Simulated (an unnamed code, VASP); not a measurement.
**La2O3: VASP beside the unnamed code**

Aim: how closely do two programs agree when they are given the same cell, functional and k mesh? The cell is taken from a series of runs on this material, whose earlier steps may have relaxed, scaled, displaced or heated it; both programs get it as it stands.

Calculated with the unnamed code; plane waves, with VASP 6.6.1 beside it; PBEsol.

**1. Set-up**

The structure is hexagonal, space group P6/mmm (No. 191). Conventional cell: a = 6.303 Å, b = 6.303 Å, c = 3.252 Å, α = 90.00°, β = 90.00°, γ = 120.00°. La has 6 O at 2.44 Å nearest. Nearest to O lie 4 La at 2.44 Å. Farther neighbours and most contacts between anions are not listed. That group holds within 0.01 Å; judged at 0.001 Å it is P-62m (No. 189).

Coordinates:

```
La O
1.0
     6.30333    0.00000    0.00000
    -3.15166    5.45884    0.00000
     0.00000    0.00000    3.25203
La O
2 3
Direct
  0.33333 0.66667 0.50000
  0.66667 0.33333 0.50000
  0.49971 0.49971 0.00000
  0.00000 0.50029 0.00000
  0.50029 0.00000 0.00000
```

**2. VASP: relaxation of cell and atoms, PBEsol, pair 1**

The relaxed volume is the usual yardstick between codes: in a stiff, nearly cubic crystal its relative difference is about their pressure difference at one cell divided by the bulk modulus.

Lines of VASP's logs that name or quote its potential files are left out.

File INCAR:

```
SYSTEM = La2O3
PREC = Accurate
ENCUT = 600
EDIFF = 1E-07
NELM = 200
ISMEAR = 0
SIGMA = 0.01
LREAL = .FALSE.
ALGO = Normal
GGA = PS
NBANDS = 26
LASPH = .TRUE.
LORBIT = 11
LWAVE = .FALSE.
LCHARG = .FALSE.
ISIF = 3
IBRION = 2
NSW = 80
EDIFFG = -0.005
GGA_COMPAT = .FALSE.
NELMIN = 4
EFERMI = MIDGAP
LMAXMIX = 6
KPAR = 2
```

File POSCAR:

```
La2O3
1.0
    6.3033260000      0.0000000000      0.0000000000
   -3.1516630000      5.4588410000      0.0000000000
    0.0000000000      0.0000000000      3.2520300000
La O
2 3
Direct
    0.3333333028      0.6666666056      0.5000000000
    0.6666666972      0.3333333944      0.5000000000
    0.4997111537      0.4997112024      0.0000000000
    0.9999999512      0.5002887976      0.0000000000
    0.5002888951      0.0000000000      0.0000000000
```

File KPOINTS:

```
Automatic mesh
0
Gamma
6 6 8
0 0 0
```

PAW data sets: La and O (PBE family, release 64).

The run is started by

```bash
$ mpirun -np 2 vasp_std
```

Numbers of over 12 decimals in the logs are rounded to 6 here.

What it wrote:

```text
[banner, memory and clock lines left out]
running    2 mpi-ranks, on    1 nodes
 distrk:  each k-point on    1 cores,    2 groups
 distr:  one band on    1 cores,    1 groups

 POSCAR found type information on POSCAR LaO
 POSCAR found :  2 types and       5 ions
|                                                                             |
|               ----> ADVICE to this user running VASP <----                  |
|                                                                             |
|     You enforced a specific xc type in the INCAR file but a different       |
|     [... a line on the potential file left out ...]
|     I HOPE YOU KNOW WHAT YOU ARE DOING!                                     |
|                                                                             |

 LDA part: xc-table for (Slater+PW92), standard interpolation
 POSCAR, INCAR and KPOINTS ok, starting setup
 FFT: planning ... GRIDC
 FFT: planning ... GRID_SOFT
 FFT: planning ... GRID
 WAVECAR not read
 entering main loop
       N       E                     dE             d eps       ncg     rms          rms(c)
DAV:   1     0.554544930808E+03    0.55454E+03   -0.17694E+04  1844   0.245E+03
DAV:   2     0.123376741701E+03   -0.43117E+03   -0.41633E+03  2596   0.370E+02
DAV:   3    -0.227944855092E+02   -0.14617E+03   -0.14412E+03  3066   0.239E+02
DAV:   4    -0.479379362827E+02   -0.25143E+02   -0.24566E+02  3228   0.971E+01
DAV:   5    -0.491355277740E+02   -0.11976E+01   -0.11969E+01  3042   0.244E+01    0.147E+01
DAV:   6    -0.431134083320E+02    0.60221E+01   -0.53758E+01  2792   0.415E+01    0.801E+00
DAV:   7    -0.427479614609E+02    0.36545E+00   -0.60263E+00  3512   0.238E+01    0.359E+00
DAV:   8    -0.424647187712E+02    0.28324E+00   -0.91952E-01  3104   0.839E+00    0.971E-01
DAV:   9    -0.424475887645E+02    0.17130E-01   -0.20043E-01  3536   0.381E+00    0.418E-01
DAV:  10    -0.424658321624E+02   -0.18243E-01   -0.20840E-02  3080   0.115E+00    0.132E-01
DAV:  11    -0.424700226343E+02   -0.41905E-02   -0.43746E-03  2792   0.382E-01    0.947E-02
DAV:  12    -0.424715981558E+02   -0.15755E-02   -0.18791E-03  2720   0.333E-01    0.338E-02
DAV:  13    -0.424717142857E+02   -0.11613E-03   -0.62907E-04  3104   0.157E-01    0.276E-02
DAV:  14    -0.424717267345E+02   -0.12449E-04   -0.14327E-04  3032   0.861E-02    0.553E-03
DAV:  15    -0.424717308439E+02   -0.41095E-05   -0.14790E-05  3320   0.311E-02    0.430E-03
DAV:  16    -0.424717309230E+02   -0.79044E-07   -0.49124E-06  3112   0.129E-02    0.114E-03
DAV:  17    -0.424717311025E+02   -0.17957E-06   -0.90685E-07  3208   0.688E-03    0.928E-04
DAV:  18    -0.424717310904E+02    0.12172E-07   -0.85600E-08  1968   0.275E-03
   1 F= -.42471731E+02 E0= -.42471731E+02  d E =-.424717E+02
[...]
2 F= -.42471709E+02 E0= -.42471709E+02  d E =0.224375E-04
[...]
3 F= -.42471927E+02 E0= -.42471927E+02  d E =-.195706E-03
 curvature:  -0.24 expect dE=-0.876E-05 dE for cont linesearch -0.266E-09
 trial: gam= 0.04428 g(F)=  0.694E-06 g(S)=  0.356E-04 ort = 0.937E-06 (trialstep = 0.898E+00)
 search vector abs. value=  0.379E-04
 bond charge predicted
       N       E                     dE             d eps       ncg     rms          rms(c)
DAV:   1    -0.424719975279E+02   -0.70766E-04   -0.42136E-03  3280   0.104E+00    0.456E-02
DAV:   2    -0.424719606477E+02    0.36880E-04   -0.19561E-04  2992   0.120E-01    0.230E-02
DAV:   3    -0.424719447308E+02    0.15917E-04   -0.34295E-05  3486   0.736E-02    0.678E-03
DAV:   4    -0.424719439609E+02    0.76992E-06   -0.43871E-06  3480   0.195E-02    0.261E-03
DAV:   5    -0.424719445129E+02   -0.55202E-06   -0.64644E-07  2498   0.973E-03    0.807E-04
DAV:   6    -0.424719444807E+02    0.32155E-07   -0.17291E-07  1800   0.750E-03
   4 F= -.42471944E+02 E0= -.42471944E+02  d E =-.176846E-04
 trial-energy change:   -0.000018  1 .order   -0.000018   -0.000033   -0.000003
 step:   0.9787(harm=  0.9787)  dis= 0.00009  next Energy=   -42.471945 (dE=-0.178E-04)
 reached required accuracy - stopping structural energy minimisation
```

Hardware: 2 MPI ranks of Intel Xeon Platinum 8488C (Sapphire Rapids), shared host.

Parts of OUTCAR (step 2):

```text
ion  position               nearest neighbor table
   1  0.333  0.667  0.500-   3 2.44   3 2.44   4 2.44   4 2.44   5 2.44   5 2.44   2 3.64   2 3.64
                             2 3.64
   2  0.667  0.333  0.500-   4 2.44   4 2.44   3 2.44   3 2.44   5 2.44   5 2.44   1 3.64   1 3.64
                             1 3.64
   3  0.500  0.500  0.000-   1 2.44   1 2.44   2 2.44   2 2.44
   4  1.000  0.500  0.000-   2 2.44   2 2.44   1 2.44   1 2.44
   5  0.500  0.000  0.000-   1 2.44   2 2.44   1 2.44   2 2.44

  LATTYP: Found a hexagonal cell.
 ALAT       =     6.3033260000
 C/A-ratio  =     0.5159228636

 Subroutine GETGRP returns: Found 12 space group operations
 (whereof 12 operations were pure point group operations)

The static configuration has the point symmetry D_3h.

 Found     35 irreducible k-points:

   k-points           NKPTS =     35   k-points in BZ     NKDIM =     35   number of bands    NBANDS=     26

   dimension x,y,z NGX =    50 NGY =   50 NGZ =   28
   dimension x,y,z NGXF=   100 NGYF=  100 NGZF=   56

   ENCUT  =  600.0 eV  44.10 Ry    6.64 a.u.  12.59 12.59  6.50*2*pi/ulx,y,z

   NELECT =      40.0000    total number of electrons

 k-points in reciprocal lattice and weights: Automatic mesh
   0.00000000  0.00000000  0.00000000       0.003
   0.16666667  0.00000000  0.00000000       0.021
   0.33333333  0.00000000  0.00000000       0.021
   0.50000000  0.00000000  0.00000000       0.010
   0.16666667  0.16666667  0.00000000       0.021
   0.33333333  0.16666667  0.00000000       0.042
   0.33333333  0.33333333  0.00000000       0.007
   0.00000000  0.00000000  0.12500000       0.007
   0.16666667  0.00000000  0.12500000       0.042
[...]
0.33333333  0.16666667  0.50000000       0.042
   0.33333333  0.33333333  0.50000000       0.007

 average (electrostatic) potential at core
       1 -98.0254       2 -98.0254       3 -69.8906       4 -69.8906       5 -69.8906

 E-fermi :   4.0600

 k-point     1 :       0.0000    0.0000    0.0000
  band No.  band energies     occupation
    ...
     16       1.2802      2.00000
     17       2.2760      2.00000
     18       2.2760      2.00000
     19       2.5158      2.00000
     20       2.8201      2.00000
     21       4.7505      0.00000
     22       6.8088      0.00000
     23       7.3432      0.00000
     24       7.3432      0.00000
     25       8.2563      0.00000
    ...

 k-point     2 :       0.1667    0.0000    0.0000
  band No.  band energies     occupation
    ...
     16       1.3336      2.00000
     17       2.1052      2.00000
     18       2.2745      2.00000
     19       2.4312      2.00000
     20       2.7003      2.00000
     21       4.9500      0.00000
     22       6.9878      0.00000
     23       7.3104      0.00000
     24       7.4204      0.00000
     25       8.2447      0.00000
    ...

 k-point     3 :       0.3333    0.0000    0.0000
  band No.  band energies     occupation
    ...
     16       1.4745      2.00000
     17       1.7063      2.00000
     18       2.1716      2.00000
     19       2.3316      2.00000
     20       2.4056      2.00000
     21       5.4605      0.00000
     22       7.0589      0.00000
     23       7.4330      0.00000
     24       7.5712      0.00000
     25       8.0816      0.00000
    ...

  Total       -0.0016948     -0.0016948      0.0031760      0.0000000     -0.0000000      0.0000000
  in kB       -0.0243285     -0.0243285      0.0455918      0.0000000     -0.0000000      0.0000000
  external PRESSURE =      -0.0010217 kB  Pullay stress =       0.0000000 kB

  energy-cutoff  :      600.00
  volume of cell :      111.61
      direct lattice vectors                 reciprocal lattice vectors
     6.296749026  0.000000000  0.000000000     0.158812110  0.091690205 -0.000000000
    -3.148374513  5.453145172 -0.000000000    -0.000000000  0.183380410 -0.000000000
     0.000000000  0.000000000  3.250418806    -0.000000000  0.000000000  0.307652663

 POSITION                                       TOTAL-FORCE (eV/Angst)
 -----------------------------------------------------------------------------------
      0.00000      3.63543      1.62521         0.000000      0.000000      0.000000
      3.14837      1.81772      1.62521         0.000000      0.000000     -0.000000
      1.57335      2.72513     -0.00000         0.001036      0.001794     -0.000000
      4.72173      2.72801      3.25042         0.001036     -0.001794      0.000000
      0.00167      5.45315     -0.00000        -0.002072      0.000000     -0.000000
 -----------------------------------------------------------------------------------
    total drift:                               -0.000205     -0.000000     -0.000000

  FREE ENERGIE OF THE ION-ELECTRON SYSTEM (eV)
  ---------------------------------------------------
  free  energy   TOTEN  =       -42.4719444807 eV

  energy  without entropy=      -42.4719444807  energy(sigma->0) =      -42.47194448

 reached required accuracy - stopping structural energy minimisation

 total charge
# of ion       s       p       d       f       tot
--------------------------------------------------
    1        2.037   5.683   0.687   0.244   8.651
    2        2.037   5.683   0.687   0.244   8.651
    3        1.558   3.419   0.000   0.000   4.977
    4        1.558   3.419   0.000   0.000   4.977
    5        1.558   3.419   0.000   0.000   4.977
--------------------------------------------------
tot          8.747  21.624   1.374   0.488  32.232

[... 3 further parts left out ...]
```

CONTCAR:

```
La2O3
   1.00000000000000
     6.2967490258975936    0.0000000000000000    0.0000000000000000
    -3.1483745129487968    5.4531451716085471   -0.0000000000000000
     0.0000000000000000    0.0000000000000000    3.2504188061263752
  La              O
     2     3
Direct
     0.3333333027999998    0.6666666055999997    0.5000000000000000
     0.6666666972000002    0.3333333944000003    0.5000000000000000
     0.4997354722862022    0.4997355209862032    0.0000000000000000
     0.9999999512000045    0.5002644790137968    1.0000000000000000
     0.5002645765137933    1.0000000000000000    0.0000000000000000
```

**3. The unnamed code: relaxation of cell and atoms, PBEsol, pair 1**

The unnamed code runs on its PAW soft_1 files.

The same cell, functional and mesh now go to the unnamed code.

File input.yaml:

```yaml
crystal:
  lattice:
    - [6.3033262666, 0.0, 0.0]
    - [-3.1516631333, 5.4588406752, 0.0]
    - [0.0, 0.0, 3.2520303024]
  atoms:
    - { symbol: La, position: [0.3333333333, 0.6666666667, 0.5] }
    - { symbol: La, position: [0.6666666667, 0.3333333333, 0.5] }
    - { symbol: O, position: [0.4997111617, 0.4997111617, 0.0] }
    - { symbol: O, position: [0.0, 0.5002888383, 0.0] }
    - { symbol: O, position: [0.5002888383, 0.0, 0.0] }
kpoints:
  mp_grid: { grid: [6, 6, 8] }
hamiltonian:
  xc: pbesol
  pseudopotentials: { kind: paw, paw: { folder: soft_1 }, xc_functional: pbe }
scf:
  occupations: { method: fixed }
output:
  forces: true
  stress: true
  eigenvalues: true
basis:
  ecutwfc: 600.0
relax:
  adjacent_minimum: "off"
  f_tol: 0.001
  max_steps: 60
  cell: { stress_tol: 0.01 }
```

The run is started by

```bash
$ dft run input.yaml --threads 4 --pin off --max-ram 16384MiB --backend cpu --events-out ev --progress --plain --runs-dir out
```

What it wrote:

```text
Engine: dft, aarch64-unknown-linux-gnu
Pseudopotentials: kind: paw
Pseudopotential: La, paw, valence charge 11, recommended cutoff 420 eV (normal), soft_1/La.paw
Pseudopotential: O, paw, valence charge 6, recommended cutoff 420 eV (normal), soft_1/O.paw
Functional definition: PBEsol
  exchange = pbesol_x
  correlation = pbesol_c
Crystal: 5 atoms, lattice volume = 111.899 Å³
Basis set: ecut = 600 eV, 3721 PW (Γ), exchange–correlation on 108×108×54 points (8 copies of the dense FFT grid, shifted against one another)
Bands: 25, of which v1, the nominal top of the filled ones, is band 20 counted from 1 (19 counted from 0)
Symmetry: 12 space group operations
Space group: P-62m (ITA 189), of the structure as read, at distance tolerance 4.8e-5 Å
k-points: 35 of 288 (time reversal used)
Non-local potential: La, projectors of the file, l = 0: 3, l = 1: 2, l = 2: 2, l = 3: 3
Non-local potential: O, projectors of the file, l = 0: 2, l = 1: 2, l = 2: 1
PAW form: soft (Blöchl's): semilocal exchange-correlation on the pseudo side does not see the compensation charge
PAW frozen core: La, regenerated for the run's functional, and the local potential with it (the file was generated under x = pbe(κ = 0.804, μ = 0.219515), c = pbe(β = 0.066725))
PAW frozen core: O, regenerated for the run's functional, and the local potential with it (the file was generated under x = pbe(κ = 0.804, μ = 0.219515), c = pbe(β = 0.066725))
PAW one-centre angular grid: La, 590 points (default); XC on 64 Gauss nodes
PAW one-centre angular grid: O, 110 points (default); XC on 64 Gauss nodes
Initial density: superposition of atomic densities (chi_scale 0.1, normalization cell, long waves kept (reshape's long-wave potential 0.00 eV rms))
Initial wavefunctions: pseudopotential atomic-orbital guess
Functional: x = pbesol(κ = 0.804, μ = 0.123457), c = pbesol(β = 0.046)
SCF iter   1: F=—  HF=-14015.404165 eV  |F-HF|=—  |Δ(HF+E_count)|=         —  Δρ=5.86e-2  dr2=5.27e0  ethr=3.10e-3  ⟨swp⟩=3.6  Hψ=3533  notcnv=0  defer=73
preconditioner: auto → Resta (q_TF=auto, 2.298 Å⁻¹)  ε∞=4.5  [insulator: Δε(μ)=0.666 eV  Ē_g=11.191 eV  n_scr=26 (ndim 8)  ℏωp=21.1 eV  f_vac=0.096  ε∞_Penn≈4.5]
SCF iter   2: F=—  HF=-14014.517166 eV  |F-HF|=—  |Δ(HF+E_count)|=   8.87e-1  Δρ=3.06e-2  dr2=2.19e0  ethr=3.10e-3  ⟨swp⟩=4.8  Hψ=2489  notcnv=0  defer=75
SCF iter   3: F=—  HF=-14014.145337 eV  |F-HF|=—  |Δ(HF+E_count)|=   3.72e-1  Δρ=1.78e-2  dr2=8.35e-1  ethr=3.10e-3  ⟨swp⟩=2.9  Hψ=1556  notcnv=0  defer=69
SCF iter   4: F=—  HF=-14013.883800 eV  |F-HF|=—  |Δ(HF+E_count)|=   2.62e-1  Δρ=4.90e-3  dr2=1.22e-1  ethr=2.09e-3  ⟨swp⟩=5.3  Hψ=1625  notcnv=0  defer=81
SCF iter   5: F=—  HF=-14013.867420 eV  |F-HF|=—  |Δ(HF+E_count)|=   1.64e-2  Δρ=2.58e-3  dr2=1.74e-2  ethr=3.05e-4  ⟨swp⟩=5.2  Hψ=1762  notcnv=0  defer=95
SCF iter   6: F=—  HF=-14013.886145 eV  |F-HF|=—  |Δ(HF+E_count)|=   1.87e-2  Δρ=8.85e-4  dr2=1.18e-3  ethr=4.35e-5  ⟨swp⟩=5.3  Hψ=1824  notcnv=0  defer=100
SCF iter   7: F=—  HF=-14013.889670 eV  |F-HF|=—  |Δ(HF+E_count)|=   3.52e-3  Δρ=1.17e-4  dr2=2.21e-5  ethr=2.96e-6  ⟨swp⟩=5.9  Hψ=1856  notcnv=0  defer=99
SCF iter   8: F=—  HF=-14013.890047 eV  |F-HF|=—  |Δ(HF+E_count)|=   3.78e-4  Δρ=3.73e-5  dr2=1.81e-6  ethr=5.52e-8  ⟨swp⟩=3.4  Hψ=1863  notcnv=0  defer=100
SCF iter   9: F=—  HF=-14013.890061 eV  |F-HF|=—  |Δ(HF+E_count)|=   1.38e-5  Δρ=1.16e-5  dr2=1.92e-7  ethr=4.53e-9  ⟨swp⟩=3.1  Hψ=1553  notcnv=0  defer=99
SCF iter  10: F=-14013.890062 eV  HF=-14013.890062 eV  |F-HF|=9.19e-9  |Δ(HF+E_count)|=   6.72e-7  Δρ=1.66e-6  dr2=3.09e-9  ethr=2.50e-10  ⟨swp⟩=20.8  Hψ=6571  notcnv=0
SCF 1 converged in 10 iterations: F = -14013.890062 eV  dr2 = 3.09e-9
  greatest PAW one-centre occupation: 0.971 electrons in one spin orbital (limit 2), on the La atom at site 1 (counted from 0), in its partial waves of l = 0
relax step   1: F+E_penalty+E_count = -14013.89006189 eV  Δ(F+E_penalty+E_count) = +0.000e0 eV  max|allowed force component| = 2.204e-3 eV/Å  Δτ_max = 0.0000 Å  P = -0.001 GPa  Ω = 111.899 Å³  (10 SCF iters, dr2 threshold 1.00e-7 eV, accepted)
[...]
relax step   3: F+E_penalty+E_count = -14013.89006738 eV  Δ(F+E_penalty+E_count) = +2.561e-7 eV  max|allowed force component| = 3.085e-4 eV/Å  Δτ_max = 0.0002 Å  P = +0.002 GPa  Ω = 111.897 Å³  energy of the carried Pulay correction = +4.567e-8 eV  (6 SCF iters, dr2 threshold 4.92e-10 eV, rejected (line search))
[...]
relax step   4: F+E_penalty+E_count = -14013.89006814 eV  Δ(F+E_penalty+E_count) = -5.043e-7 eV  max|allowed force component| = 4.943e-7 eV/Å  Δτ_max = 0.0000 Å  P = +0.000 GPa  Ω = 111.895 Å³  energy of the carried Pulay correction = +1.075e-7 eV  (7 SCF iters, accepted)
[...]
relax step   5: F+E_penalty+E_count = -14013.89006810 eV  Δ(F+E_penalty+E_count) = +3.490e-8 eV  max|allowed force component| = 5.762e-7 eV/Å  Δτ_max = 0.0000 Å  P = +0.000 GPa  Ω = 111.895 Å³  stress off target by 1.84e-4 GPa  SCF on the basis re-selected at this cell (its energy is not comparable with the rows above)  (6 SCF iters)
basis re-selected at this cell: Δ(F+E_penalty+E_count) = +3.490e-8 eV, ΔP = -0.000 GPa vs the last step (what re-selecting the basis moved, of the pressure what is left beyond the Pulay correction that the steps carried, after the strain that the cell walked since its last selection, with what the two solves' SCF thresholds leave and, on support functions, any second-order correction that the steps lacked; it is no m [...]
SCF converged after 6 iterations
Free energy (F): -14013.890068 eV
Harris-Foulkes:  -14013.890068 eV  (|F-HF|=1.82e-12)
Internal energy: -14013.890068 eV  (E = F + TS)
E sigma→0 (E₀):  -14013.890068 eV
Fermi energy:    6.026295 eV
--- Per-component energies (eV) ---
  E_band       = -176.128095
  E_kinetic    = 879.781428
  E_local      = -2749.196398  (includes V_loc(G=0)·N_el)
  E_nonlocal   = 335.504873
  E_hartree    = 1100.573720
  E_xc         = -498.773016
  E_vxc        = -565.242345  (∫ρ·V_xc dr)
  E_paw        = -11128.241331  (= ΣΔE_a)
  E_vpaw       = -278.123628  (= ΣTr[D̂ρ^β])
  E_aug_tail   = 0.000567  (compensation charges beyond the density's cutoff)
  E_ewald      = -1953.983846
  E_core_change = 0.443936  (= ΣΔE_core)
  E_smearing   = -0.000000  (= −TS)
  E_closure    = 0.000000  (closes the sum)
  Σ components = -14013.890068   (vs F -14013.890068, Δ=0.00e0)
--- Forces (eV/Å), atoms counted from 1 ---
  atom   1  La    -0.00000000    -0.00000000     0.00000000
  atom   2  La     0.00000000     0.00000000    -0.00000000
  atom   3  O      0.00000029     0.00000050     0.00000000
  atom   4  O      0.00000029    -0.00000050    -0.00000000
  atom   5  O     -0.00000058     0.00000000     0.00000000
  max |Σ_I F_I| component: 5.78e-19 eV/Å
--- Stress (GPa, compression-positive) ---
        0.000184      -0.000000      -0.000000
       -0.000000       0.000184      -0.000000
       -0.000000      -0.000000      -0.000104
  P = ⅓ Tr σ = 0.0001 GPa (0.001 kbar)
--- Band table (eV; the first three rows and the last of 35) ---
  k-point 0: bands = [... 16 lower, 4.9292, 4.9292, 5.1667, 5.4746, 7.4179, 9.4191, 9.9030, 9.9030, ... 1 higher]
  k-point 1: bands = [... 16 lower, 4.5923, 4.5923, 5.0708, 5.2223, 7.8779, 9.6469, 10.0295, 10.0295, ... 1 higher]
  k-point 2: bands = [... 16 lower, 4.3488, 4.3488, 4.5839, 5.3630, 8.8895, 10.0799, 10.2554, 10.2554, ... 1 higher]
  k-point 34: bands = [... 16 lower, 4.1654, 4.2604, 5.1985, 5.1985, 10.3321, 10.3321, 10.4137, 10.4137, ... 1 higher]
--- Relaxed structure (4 steps of the walk, 3 accepted, 1 SCFs on fresh bases) ---
  F+E_penalty+E_count = -14013.89006810 eV   max|allowed force component| = 5.762e-7 eV/Å   (the final SCF, on the basis selected at the relaxed cell)
  cell:  # Å, volume = 111.8951 Å³
    - [6.303141, 0, 0]
    - [-3.151570, 5.458680, 0]
    - [0, 0, 3.252118]
  atoms:
    - { symbol: La, position: [0.333333, 0.666667, 0.500000] }
    - { symbol: La, position: [0.666667, 0.333333, 0.500000] }
    - { symbol: O, position: [0.500000, 0.500000, 0] }
    - { symbol: O, position: [-5.551115123125783e-17, 0.500000, 0] }
    - { symbol: O, position: [0.500000, 0, 0] }
```

Elapsed: 22 s, on 4 threads of Arm Neoverse V2, shared host; peak memory 0.55 GiB.

The column dr2 measures how far the density is from self-consistency, as an energy; F and HF (Harris–Foulkes) agree once it is small.

(Continued in part 2 of 2.)

[Lines on the potential files, build, host, timing and source positions are cut from VASP's logs without a mark.]

[Logs are printed without paths, hosts, clocks, repeated set-up lines and the standing remarks that a program may print on its own settings, such as how far it seeks lower states.]

[Hosts, paths, dates, database ids (printed as entryN), source tags and the programs' standing remarks are cut or masked in the printed files.]

[VASP runs that did not converge can be left out without a line of their own.]
